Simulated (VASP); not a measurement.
# ZnCdGa4S8 (P-4) in VASP: electric field gradients with PBE

Aim: the electric field gradients of ZnCdGa4S8 with PBE.

Everything below comes from runs of VASP 6.6.1. Logs are shortened: lines on timing, memory, paths and dates and some standing lists are left out, and cuts for length are marked.

## 1. Starting point

The structure is tetragonal, space group P-4 (No. 81). Conventional cell: a = 5.511 Å, b = 5.511 Å, c = 10.412 Å, α = 90.00°, β = 90.00°, γ = 90.00°. Zn (site symmetry -4) is surrounded by 4 S at 2.39 Å. Cd (site symmetry -4) is surrounded by 4 S at 2.53 Å. Ga (site symmetry -4) is surrounded by 4 S at 2.31 Å. Ga (site symmetry -4) is surrounded by 4 S at 2.32 Å. Ga (site symmetry 2) has 4 S at 2.30 to 2.31 Å as nearest neighbours. S (site symmetry 1) has 2 Ga at 2.31 to 2.32 Å and 1 Zn at 2.39 Å as nearest neighbours. Around S (site symmetry 1) lie 2 Ga at 2.30 to 2.31 Å and 1 Cd at 2.53 Å.

The cell comes from a database or a generator and needn't be the stable form of this composition.

## 2. Electric field gradients, PBE

Contents of INCAR:

```
PREC     = Accurate       # precision mode
ENCUT    = 520            # plane-wave cutoff, eV
EDIFF    = 1E-8           # SCF threshold, eV
ISMEAR   = -1             # smearing method
SIGMA    = 0.02           # smearing width, eV
LREAL    = False          # projectors in reciprocal space
LASPH    = True           # aspherical terms in the spheres
NELM     = 100            # most SCF steps
ALGO     = Fast           # electronic algorithm
ISIF     = 2              # what is computed and relaxed
LWAVE    = False          # write WAVECAR
LCHARG   = False          # write CHGCAR
GGA      = PE             # functional
LEFG     = True         
NBANDS   = 75             # bands
```

Contents of KPOINTS:

```
regular mesh
0
Gamma
  5 5 3
```

Contents of POSCAR:

```
ZnCdGa4S8
1.0
    5.5105070000      0.0000000000      0.0000000000
    0.0000000000      5.5105070000      0.0000000000
    0.0000000000      0.0000000000     10.4121000000
Zn Cd Ga S
1 1 4 8
Direct
    0.5000000000      0.5000000000      0.5000000000
    0.0000000000      0.0000000000      0.0000000000
    0.5000000000      0.5000000000      0.0000000000
    0.0000000000      0.0000000000      0.5000000000
    0.0000000000      0.5000000000      0.2535840000
    0.5000000000      0.0000000000      0.7464160000
    0.2437350000      0.7550950000      0.3725490000
    0.7329340000      0.2688230000      0.8624160000
    0.7562650000      0.2449050000      0.3725490000
    0.2670660000      0.7311770000      0.8624160000
    0.7311770000      0.7329340000      0.1375840000
    0.2449050000      0.2437350000      0.6274510000
    0.2688230000      0.2670660000      0.1375840000
    0.7550950000      0.7562650000      0.6274510000
```

Potentials or basis: VASP PAW PBE potentials, release 64 (Zn, Cd, Ga_d, S).

The run is started by

```console
> cat potpaw_PBE.64/Zn/POTCAR potpaw_PBE.64/Cd/POTCAR potpaw_PBE.64/Ga_d/POTCAR potpaw_PBE.64/S/POTCAR > POTCAR
> mpirun -np 1 vasp_std > vasp.out
```

OUTCAR:

```text
PREC = Accurate
   ENCUT = 520
   EDIFF = 1E-8
   ISMEAR = -1
   LREAL = False
   LASPH = True
   NELM = 100
   ISIF = 2
   GGA = PE

 ion  position               nearest neighbor table
   1  0.500  0.500  0.500-   7 2.39   9 2.39  12 2.39  14 2.39
   2  0.000  0.000  0.000-   8 2.53  10 2.53  11 2.53  13 2.53
   3  0.500  0.500  0.000-   8 2.31  10 2.31  11 2.31  13 2.31
   4  0.000  0.000  0.500-   7 2.32   9 2.32  12 2.32  14 2.32
   5  0.000  0.500  0.254-  11 2.30  13 2.30   7 2.31   9 2.31
   6  0.500  0.000  0.746-   8 2.30  10 2.30  12 2.31  14 2.31
   7  0.244  0.755  0.373-   5 2.31   4 2.32   1 2.39
   8  0.733  0.269  0.862-   6 2.30   3 2.31   2 2.53
   9  0.756  0.245  0.373-   5 2.31   4 2.32   1 2.39
  10  0.267  0.731  0.862-   6 2.30   3 2.31   2 2.53
  11  0.731  0.733  0.138-   5 2.30   3 2.31   2 2.53
  12  0.245  0.244  0.627-   6 2.31   4 2.32   1 2.39
  13  0.269  0.267  0.138-   5 2.30   3 2.31   2 2.53
  14  0.755  0.756  0.627-   6 2.31   4 2.32   1 2.39

  LATTYP: Found a simple tetragonal cell.
 ALAT       =     5.5105070000
 C/A-ratio  =     1.8894994599

  Lattice vectors:

 A1 = (   5.5105070000,   0.0000000000,   0.0000000000)
 A2 = (   0.0000000000,   5.5105070000,   0.0000000000)
 A3 = (   0.0000000000,   0.0000000000,  10.4121000000)

Analysis of symmetry for initial positions (statically):
=====================================================================
 Subroutine PRICEL returns:
 Original cell was already a primitive cell.

 Routine SETGRP: Setting up the symmetry group for a
 simple tetragonal supercell.

 Subroutine GETGRP returns: Found  4 space group operations
 (whereof  4 operations were pure point group operations)
 out of a pool of 16 trial point group operations.

The static configuration has the point symmetry S_4 .

Analysis of symmetry for dynamics (positions and initial velocities):
=====================================================================
 Subroutine PRICEL returns:
 Original cell was already a primitive cell.

 Routine SETGRP: Setting up the symmetry group for a
 simple tetragonal supercell.

[... 1271 lines left out ...]

 POSITION                                       TOTAL-FORCE (eV/Angst)
 -----------------------------------------------------------------------------------
      2.75525      2.75525      5.20605        -0.000000      0.000000     -0.000000
      0.00000      0.00000      0.00000        -0.000000      0.000000     -0.000000
      2.75525      2.75525      0.00000        -0.000000      0.000000     -0.000000
      0.00000      0.00000      5.20605        -0.000000      0.000000     -0.000000
      0.00000      2.75525      2.64034        -0.000000      0.000000      0.037188
      2.75525      0.00000      7.77176        -0.000000      0.000000     -0.037188
      1.34310      4.16096      3.87902         0.010042      0.055348      0.008706
      4.03884      1.48135      8.97956         0.032009      0.048928     -0.041544
      4.16740      1.34955      3.87902        -0.010042     -0.055348      0.008706
      1.47167      4.02916      8.97956        -0.032009     -0.048928     -0.041544
      4.02916      4.03884      1.43254        -0.048928      0.032009      0.041544
      1.34955      1.34310      6.53308        -0.055348      0.010042     -0.008706
      1.48135      1.47167      1.43254         0.048928     -0.032009      0.041544
      4.16096      4.16740      6.53308         0.055348     -0.010042     -0.008706
 -----------------------------------------------------------------------------------
    total drift:                               -0.000000     -0.000000      0.000000

  FREE ENERGIE OF THE ION-ELECTRON SYSTEM (eV)
  ---------------------------------------------------
  free  energy   TOTEN  =       -56.3117146439 eV

  energy  without entropy=      -56.3117146439  energy(sigma->0) =      -56.31171464

 Electric field gradients (V/A^2)
---------------------------------------------------------------------
 ion       V_xx      V_yy      V_zz      V_xy      V_xz      V_yz
---------------------------------------------------------------------
   1      -8.920    -8.920    17.840    -0.000    -0.000    -0.000
   2     -10.367   -10.367    20.733     0.000     0.000     0.000
   3       6.425     6.425   -12.849    -0.000    -0.000    -0.000
   4      -4.812    -4.812     9.624     0.000     0.000     0.000
   5      -7.956     4.833     3.123    -1.569     0.000    -0.000
   6       4.833    -7.956     3.123     1.569    -0.000     0.000
   7      10.625     0.651   -11.276   -38.590    34.273    76.694
   8       0.013     0.861    -0.874   -24.033    21.543    77.694
   9      10.625     0.651   -11.276   -38.590   -34.273   -76.694
  10       0.013     0.861    -0.874   -24.033   -21.543   -77.694
  11       0.861     0.013    -0.874    24.033    77.694   -21.543
  12       0.651    10.625   -11.276    38.590    76.694   -34.273
  13       0.861     0.013    -0.874    24.033   -77.694    21.543
  14       0.651    10.625   -11.276    38.590   -76.694    34.273
---------------------------------------------------------------------

 Electric field gradients after diagonalization (V/A^2)
 (convention: |V_zz| > |V_xx| > |V_yy|)
----------------------------------------------------------------------
 ion       V_xx      V_yy      V_zz     asymmetry (V_yy - V_xx)/ V_zz
----------------------------------------------------------------------
   1      -8.920    -8.920    17.840       0.000
   2     -10.367   -10.367    20.733       0.000
   3       6.425     6.425   -12.849       0.000
   4      -4.812    -4.812     9.624       0.000
   5       5.022     3.123    -8.145       0.233
   6       5.022     3.123    -8.145       0.233
   7      72.187    32.885  -105.071       0.374
   8      77.746    11.580   -89.326       0.741
   9      72.187    32.885  -105.071       0.374
  10      77.746    11.580   -89.326       0.741
  11      77.746    11.580   -89.326       0.741
  12      72.187    32.885  -105.071       0.374
  13      77.746    11.580   -89.326       0.741
  14      72.187    32.885  -105.071       0.374
----------------------------------------------------------------------

           NMR quadrupolar parameters

 Cq : quadrupolar parameter    Cq=e*Q*V_zz/h
 eta: asymmetry parameters     (V_yy - V_xx)/ V_zz
 Q  : nuclear electric quadrupole moment in mb (millibarn)
----------------------------------------------------------------------
 ion       Cq(MHz)       eta       Q (mb)
----------------------------------------------------------------------
   1       0.043       0.000       1.000
   2       0.050       0.000       1.000
   3      -0.031       0.000       1.000
   4       0.023       0.000       1.000
   5      -0.020       0.233       1.000
   6      -0.020       0.233       1.000
   7      -0.254       0.374       1.000
   8      -0.216       0.741       1.000
   9      -0.254       0.374       1.000
  10      -0.216       0.741       1.000
  11      -0.216       0.741       1.000
  12      -0.254       0.374       1.000
  13      -0.216       0.741       1.000
  14      -0.254       0.374       1.000
----------------------------------------------------------------------
```

Wall time 7.6 min (1 thread of Intel Xeon Platinum 8488C (Sapphire Rapids), shared host); peak memory 0.54 GiB.

Results:

| Quantity | Value |
| --- | --- |
| Free energy | -56.3117 eV |
| Pressure | 0.3 GPa |
| Largest force | 0.072 eV/Å |
| Band gap on the k mesh | 2.16 eV, direct |

Forces in eV/Å, atoms in the order of the input:
```
Zn   0.000  0.000  0.000
Cd   0.000  0.000  0.000
Ga   0.000  0.000  0.000
Ga   0.000  0.000  0.000
Ga   0.000  0.000  0.037
Ga   0.000  0.000 -0.037
S    0.010  0.055  0.009
S    0.032  0.049 -0.042
S   -0.010 -0.055  0.009
S   -0.032 -0.049 -0.042
S   -0.049  0.032  0.042
S   -0.055  0.010 -0.009
S    0.049 -0.032  0.042
S    0.055 -0.010 -0.009
```

Electric field gradients, principal values (V/Å²):
| atom | Vxx | Vyy | Vzz |
| --- | --- | --- | --- |
| 1 Zn | -8.920 | -8.920 | 17.840 |
| 2 Cd | -10.367 | -10.367 | 20.733 |
| 3 Ga | 6.425 | 6.425 | -12.849 |
| 4 Ga | -4.812 | -4.812 | 9.624 |
| 5 Ga | 3.123 | 5.022 | -8.145 |
| 6 Ga | 3.123 | 5.022 | -8.145 |
| 7 S | 32.885 | 72.187 | -105.071 |
| 8 S | 11.580 | 77.746 | -89.326 |
| 9 S | 32.885 | 72.187 | -105.071 |
| 10 S | 11.580 | 77.746 | -89.326 |
| 11 S | 11.580 | 77.746 | -89.326 |
| 12 S | 32.885 | 72.187 | -105.071 |
| 13 S | 11.580 | 77.746 | -89.326 |
| 14 S | 32.885 | 72.187 | -105.071 |
